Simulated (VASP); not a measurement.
# NaGaSi2O6 (NaGaSi2O6 (C2/c)) (C2/c) in VASP: single point with PBEsol

Aim: the single point of NaGaSi2O6 (NaGaSi2O6 (C2/c)) with PBEsol.

All numbers are computed with VASP 6.6.1; they aren't measurements. Logs are shortened: lines on timing, memory, paths and dates and some standing lists are left out, and cuts for length are marked.

### Step 1. The cell of the first run

The structure is monoclinic, space group C2/c (No. 15). Conventional cell: a = 9.599 Å, b = 8.718 Å, c = 5.289 Å, α = 90.00°, β = 107.72°, γ = 90.00°. Within 3.2 Å of Na (site symmetry 2) lie 8 O at 2.39 to 2.76 Å and 2 Si at 3.04 Å and 2 Ga at 3.18 Å. Ga (site symmetry 2) has 6 O at 1.92 to 2.07 Å within 2.5 Å. Within 2.1 Å of Si (site symmetry 1) lie 4 O at 1.60 to 1.65 Å. Within 2.2 Å of O (site symmetry 1) lie 2 Si at 1.64 to 1.65 Å. O (site symmetry 1) has 1 Si at 1.60 Å and 1 Ga at 1.92 Å within 2.1 Å. Within 2.2 Å of O (site symmetry 1) lie 1 Si at 1.65 Å and 2 Ga at 1.98 to 2.07 Å.

### Step 2. Single point, PBEsol

Input file INCAR:

```
PREC = Accurate
ENCUT = 520
EDIFF = 1E-7
ISMEAR = -1
SIGMA = 0.01
LREAL = Auto
LASPH = True
NELM = 80
ALGO = Normal
ISIF = 2
LWAVE = False
LCHARG = True
GGA = PS
LELF = True
LVHAR = True
NBANDS = 80
```

Input file KPOINTS:

```
Automatic mesh
0
Gamma
  1 1 2
```

Input file POSCAR:

```
NaGaSi2O6
1.0
    4.7994392900     -4.3589681300      0.0080731500
    4.7994392900      4.3589681300      0.0080731500
   -1.6181330350      0.0000000000      5.0356413100
Na Ga Si O
2 2 4 12
Direct
    0.3006736888      0.6993263112      0.2500000000
    0.6993263112      0.3006736888      0.7500000000
    0.9020269917      0.0979730083      0.2500000000
    0.0979730083      0.9020269917      0.7500000000
    0.1987631806      0.3819497598      0.7260782163
    0.8012368194      0.6180502402      0.2739217837
    0.6180502402      0.8012368194      0.7739217837
    0.3819497598      0.1987631806      0.2260782163
    0.6371691114      0.6581715883      0.9988487077
    0.3418284117      0.3628308886      0.5011512923
    0.3628308886      0.3418284117      0.0011512923
    0.6581715883      0.6371691114      0.4988487077
    0.3817337688      0.9003874104      0.7000741723
    0.0996125896      0.6182662312      0.7999258277
    0.6182662312      0.0996125896      0.2999258277
    0.9003874104      0.3817337688      0.2000741723
    0.9670997944      0.8112896420      0.3685536788
    0.1887103580      0.0329002056      0.1314463212
    0.0329002056      0.1887103580      0.6314463212
    0.8112896420      0.9670997944      0.8685536788
```

Potentials or basis: VASP PAW PBE potentials, release 64 (Na_pv, Ga_d, Si, O).

Command:

```sh
> cat potpaw_PBE.64/Na_pv/POTCAR potpaw_PBE.64/Ga_d/POTCAR potpaw_PBE.64/Si/POTCAR potpaw_PBE.64/O/POTCAR > POTCAR
> mpirun -np 1 vasp_std > vasp.out
```

OUTCAR:

```text
PREC = Accurate
   ENCUT = 520
   EDIFF = 1E-7
   ISMEAR = -1
   LREAL = Auto
   LASPH = True
   NELM = 80
   ISIF = 2
   GGA = PS

 ion  position               nearest neighbor table
   1  0.301  0.699  0.250-
   2  0.699  0.301  0.750-
   3  0.902  0.098  0.250-  15 1.92  16 1.92  19 1.98  20 1.98  17 2.07  18 2.07
   4  0.098  0.902  0.750-  13 1.92  14 1.92  17 1.98  18 1.98  19 2.07  20 2.07
   5  0.199  0.382  0.726-  14 1.60  10 1.64  19 1.65  11 1.65   8 3.09   8 3.09
   6  0.801  0.618  0.274-  16 1.60  12 1.64  17 1.65   9 1.65   7 3.09   7 3.09
   7  0.618  0.801  0.774-  13 1.60   9 1.64  20 1.65  12 1.65   6 3.09   6 3.09
   8  0.382  0.199  0.226-  15 1.60  11 1.64  18 1.65  10 1.65   5 3.09   5 3.09
   9  0.637  0.658  0.999-   7 1.64   6 1.65
  10  0.342  0.363  0.501-   5 1.64   8 1.65
  11  0.363  0.342  0.001-   8 1.64   5 1.65
  12  0.658  0.637  0.499-   6 1.64   7 1.65
  13  0.382  0.900  0.700-   7 1.60   4 1.92
  14  0.100  0.618  0.800-   5 1.60   4 1.92
  15  0.618  0.100  0.300-   8 1.60   3 1.92
  16  0.900  0.382  0.200-   6 1.60   3 1.92
  17  0.967  0.811  0.369-   6 1.65   4 1.98   3 2.07
  18  0.189  0.033  0.131-   8 1.65   4 1.98   3 2.07
  19  0.033  0.189  0.631-   5 1.65   3 1.98   4 2.07
  20  0.811  0.967  0.869-   7 1.65   3 1.98   4 2.07

  LATTYP: Found a base centered monoclinic cell.
 ALAT       =     9.5988921599
 B/A-ratio  =     0.9082231694
 C/A-ratio  =     0.5510258732
 COS(beta)  =    -0.3043274498

  Lattice vectors:

 A1 = (   4.7994392900,  -4.3589681300,   0.0080731500)
 A2 = (   4.7994392900,   4.3589681300,   0.0080731500)
 A3 = (  -1.6181330350,   0.0000000000,   5.0356413100)

Analysis of symmetry for initial positions (statically):
=====================================================================
 Subroutine PRICEL returns:
 Original cell was already a primitive cell.

 Routine SETGRP: Setting up the symmetry group for a
 base centered monoclinic supercell.

 Subroutine GETGRP returns: Found  4 space group operations
 (whereof  2 operations were pure point group operations)
 out of a pool of  4 trial point group operations.

The static configuration has the point symmetry S_2 .
 The point group associated with its full space group is C_2h.

Analysis of symmetry for dynamics (positions and initial velocities):
=====================================================================
 Subroutine PRICEL returns:
 Original cell was already a primitive cell.

[... 131 lines left out ...]
   PSTRESS=    0.0 pullay stress
   NELECT =     128.0000    total number of electrons
   NUPDOWN=      -1.0000    fix difference up-down
   EMIN   =  10.00;   EMAX   =-10.00  energy-range for DOS
   EFERMI =   0.00;   METHOD = LEGACY
   ISMEAR =    -1;   SIGMA  =   0.01  broadening in eV -4-tet -1-fermi 0-gaus
   EFERMI_NEDOS =   21; number of points for ismear=-14 and -15
   IALGO  =     38    algorithm
   IMIX   =      4    mixing-type and parameters
     AMIX     =   0.40;   BMIX     =  1.00
     AMIX_MAG =   1.60;   BMIX_MAG =  1.00
  volume/ion in A,a.u.               =      10.54        71.13
  Fermi-wavevector in a.u.,A,eV,Ry     =   1.386267  2.619665 26.146814  1.921737
  Thomas-Fermi vector in A             =   2.510599
   LORBIT       =      0    0 simple, 1 ext, 2 COOP (PROOUT), +10 PAW based schemes
   GGA     = PS    functional components
   LHFCALC =     F    Hartree Fock is set to
   AEXX    =    0.0000 exact exchange contribution
   IVDW    =     0    specifies the selected vdW correction
   LEPSILON=     F    determine dielectric tensor
   LRPA    =     F    only Hartree local field effects (RPA)
 non-spin polarized calculation
  energy-cutoff  :      520.00
  volume of cell :      210.81
 maximum number of plane-waves:      5706
   NGX = 25   NGY = 25   NGZ = 19

 number of electron     128.0000011 magnetization

 Free energy of the ion-electron system (eV)
  ---------------------------------------------------
  ext. energy  EPLUGINS =         0.00000000
  ---------------------------------------------------
  free energy    TOTEN  =      -145.03430680 eV

  energy without entropy =     -145.03430680  energy(sigma->0) =     -145.03430680

 E-fermi :   3.1828     XC(G=0): -10.9015

 val. band max:        2.8689633134   @ k =   0.0000   0.0000   0.0000
 cond. band min:       7.3991699350   @ k =   0.0000   0.0000   0.0000
 fundamental gap:      4.5302066216
 Fermi energy:         3.1828430930

 k-point     1 :       0.0000    0.0000    0.0000
  band No.  band energies     occupation
      1     -17.3672      2.00000
      2     -17.3609      2.00000
      3     -17.3578      2.00000
      4     -17.3488      2.00000
      5     -17.3458      2.00000
      6     -17.3298      2.00000
[... 68 lines left out ...]
     75      12.9229      0.00000
     76      12.9418      0.00000

 k-point     2 :       0.0000    0.0000    0.5000
  band No.  band energies     occupation
      1     -17.3649      2.00000
      2     -17.3649      2.00000
      3     -17.3576      2.00000
      4     -17.3576      2.00000
      5     -17.3400      2.00000
      6     -17.3400      2.00000
[... 68 lines left out ...]
     75      13.1922      0.00000
     76      13.1922      0.00000
 [bands above 76 left out]

------------------------ aborting loop because EDIFF is reached ----------------------------------------

  FORCE on cell =-STRESS in cart. coord.  units (eV):
  Direction    XX          YY          ZZ          XY          YZ          ZX
  --------------------------------------------------------------------------------------
  -------------------------------------------------------------------------------------
  Total        1.3212734      1.5590349      0.4323668      0.0000000      0.0000000      0.1680188
  in kB       10.0417551     11.8487562      3.2860125      0.0000000      0.0000000      1.2769525
  external PRESSURE =       8.3921746 kB  Pullay stress =       0.0000000 kB

 VOLUME and BASIS-vectors are now :
 -----------------------------------------------------------------------------
  energy-cutoff  :      520.00
  volume of cell :      210.81
      direct lattice vectors                 reciprocal lattice vectors
     4.799439290 -4.358968130  0.008073150     0.104122556 -0.114706046  0.033458330
     4.799439290  4.358968130  0.008073150     0.104122556  0.114706046  0.033458330
    -1.618133035  0.000000000  5.035641310    -0.000333859  0.000000000  0.198477157

 POSITION                                       TOTAL-FORCE (eV/Angst)
 -----------------------------------------------------------------------------------
      4.39491      1.73771      1.26698         0.000000     -0.001609      0.000000
      3.58584     -1.73771      3.78480         0.000000      0.001609     -0.000000
      4.39491     -3.50485      1.26698         0.000000      0.001695      0.000000
      3.58584      3.50485      3.78480         0.000000     -0.001695      0.000000
      1.61221      0.79850      3.66096         0.026428     -0.022388      0.017035
      6.36854     -0.79850      1.39083        -0.026428      0.022388     -0.017035
[... 12 lines left out ...]
      0.04184      0.67917      3.18153        -0.045940     -0.010982     -0.012933
      7.12984      0.67917      4.38808         0.045940     -0.010982      0.012933
 -----------------------------------------------------------------------------------
    total drift:                                0.000000      0.000000      0.000000

  FREE ENERGIE OF THE ION-ELECTRON SYSTEM (eV)
  ---------------------------------------------------
  free  energy   TOTEN  =      -145.0343068023 eV

  energy  without entropy=     -145.0343068023  energy(sigma->0) =     -145.03430680
```

Run time: 2 min. Hardware: 1 thread of Intel Xeon Platinum 8375C at 2.90GHz (Ice Lake), shared host; peak memory 0.29 GiB.

What came out:

| Quantity | Value |
| --- | --- |
| Free energy | -145.0343 eV |
| Pressure | 0.8 GPa |
| Largest force | 0.095 eV/Å |
| Band gap on the k mesh | 4.53 eV, direct |

Forces in eV/Å, atoms in the order of the input:
```
Na   0.000 -0.002  0.000
Na   0.000  0.002  0.000
Ga   0.000  0.002  0.000
Ga   0.000 -0.002  0.000
Si   0.026 -0.022  0.017
Si  -0.026  0.022 -0.017
Si  -0.026 -0.022 -0.017
Si   0.026  0.022  0.017
O   -0.006  0.018  0.007
O    0.006  0.018 -0.007
O    0.006 -0.018 -0.007
O   -0.006 -0.018  0.007
O   -0.035  0.086 -0.019
O    0.035  0.086  0.019
O    0.035 -0.086  0.019
O   -0.035 -0.086 -0.019
O    0.046  0.011  0.013
O   -0.046  0.011 -0.013
O   -0.046 -0.011 -0.013
O    0.046 -0.011  0.013
```

Levels at points of the mesh, in eV from the valence-band top:
```csv
k point,band 61,band 62,band 63,band 64,band 65,band 66,band 67,band 68
"(0.00, 0.00, 0.00)",-0.29,-0.29,-0.03,0.00,4.53,7.11,7.70,8.57
"(0.00, 0.00, 0.50)",-0.48,-0.48,-0.06,-0.06,6.26,6.26,8.05,8.05
```

Caveat: the k points lie up to 1.00 Å⁻¹ apart; the PAW data sets were made with another functional, which shifts forces and pressure a little.
